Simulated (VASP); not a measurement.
Write an ASE script for VASP 6.6.1 that does the following.

```yaml
Task: equation of state
Functional: PBEsol
Dispersion: D4
Potentials_or_basis: VASP PAW PBE potentials, release 64 (Nb_sv, Zr_sv, B)
Cutoff: 520 eV
k_mesh: 7 × 7 × 3
Occupations: gaussian, width 0.1 eV
Spin: spin-orbit coupling, no magnetisation
Further_INCAR_settings: ALGO = Normal; EDIFF = 1.00e-07
```

The structure of ZrNbB4 lies in ZrNbB4.cif:

```cif
data_ZrNbB4
_cell_length_a 3.13844364
_cell_length_b 3.13844364
_cell_length_c 6.88572813
_cell_angle_alpha 90.00000000
_cell_angle_beta 90.00000000
_cell_angle_gamma 120.00000000
_space_group_name_H-M_alt 'P6/mmm'
_space_group_name_Hall '-P 6 2'
_space_group_IT_number 191
loop_
_space_group_symop_operation_xyz
'x,y,z'
'-x,-y,-z'
'x-y,x,z'
'-x+y,-x,-z'
'-y,x-y,z'
'y,-x+y,-z'
'-x,-y,z'
'x,y,-z'
'-x+y,-x,z'
'x-y,x,-z'
'y,-x+y,z'
'-y,x-y,-z'
'-y,-x,-z'
'y,x,z'
'-x,-x+y,-z'
'x,x-y,z'
'-x+y,y,-z'
'x-y,-y,z'
'y,x,-z'
'-y,-x,z'
'x,x-y,-z'
'-x,-x+y,z'
'x-y,-y,-z'
'-x+y,y,z'
loop_
_atom_site_label
_atom_site_type_symbol
_atom_site_symmetry_multiplicity
_atom_site_Wyckoff_symbol
_atom_site_fract_x
_atom_site_fract_y
_atom_site_fract_z
_atom_site_occupancy
Nb1 Nb 1 a 0.0000000000 0.0000000000 0.0000000000 1
Zr1 Zr 1 b 0.0000000000 0.0000000000 0.5000000000 1
B1 B 4 h 0.6666666667 0.3333333333 0.2426136700 1
```

The cell comes from a database or a generator and needn't be the stable form of this composition.

One way to write it, as run:

run.py

```python
from ase.calculators.vasp import Vasp
from ase.eos import EquationOfState
from ase.io import Trajectory
from ase.io import read
from ase.units import GPa

atoms = read('ZrNbB4.cif', primitive_cell=True, subtrans_included=False)
calc = Vasp(
    directory='calc',
    xc='pbesol',
    pp='PBE',
    setups='recommended',
    prec='Accurate',
    encut=520,
    ediff=1e-07,
    ismear=0,
    sigma=0.1,
    lreal=False,
    lasph=True,
    nelm=80,
    algo='Normal',
    isif=2,
    lwave=False,
    lcharg=False,
    lorbit=11,
    lsorbit=True,
    gga_compat=False,
    lmaxmix=4,
    ivdw=13,
    kpts=[7, 7, 3],
    gamma=True,
)
atoms.calc = calc
cell = atoms.cell.copy()
volumes, energies = [], []
traj = Trajectory('eos.traj', 'w')
for x in [0.94, 0.96, 0.98, 1.0, 1.02, 1.04, 1.06]:
    atoms.set_cell(cell * x ** (1 / 3), scale_atoms=True)
    volumes.append(atoms.get_volume())
    energies.append(atoms.get_potential_energy())
    traj.write(atoms)
    print(f'{x:5.2f} {volumes[-1]:12.5f} {energies[-1]:14.6f}')

v0, e0, B = EquationOfState(volumes, energies, eos='murnaghan').fit()
print(f'V0 = {v0:.4f} A^3, E0 = {e0:.6f} eV, B = {B / GPa:.2f} GPa')
```

Potentials or basis: VASP PAW PBE potentials, release 64 (Nb_sv, Zr_sv, B).

Run with:

```bash
$ python run.py
```

Results of the run:

| Property | Result |
| --- | --- |
| Equilibrium volume | 9.44 Å³/atom |
| Bulk modulus at fixed shape and positions | 282 GPa |
| Pressure derivative of the bulk modulus | 4.0 |

Caveat: the cell was scaled at fixed shape and fractional positions, which overstates the stiffness of a crystal with free parameters, most of all of layers and chains; the PAW data sets were made with another functional, which shifts forces and pressure a little.

It took 34 min on 1 thread of Intel(R) Xeon(R) 6975P-C (Granite Rapids), on a shared host, peak memory 0.52 GiB.
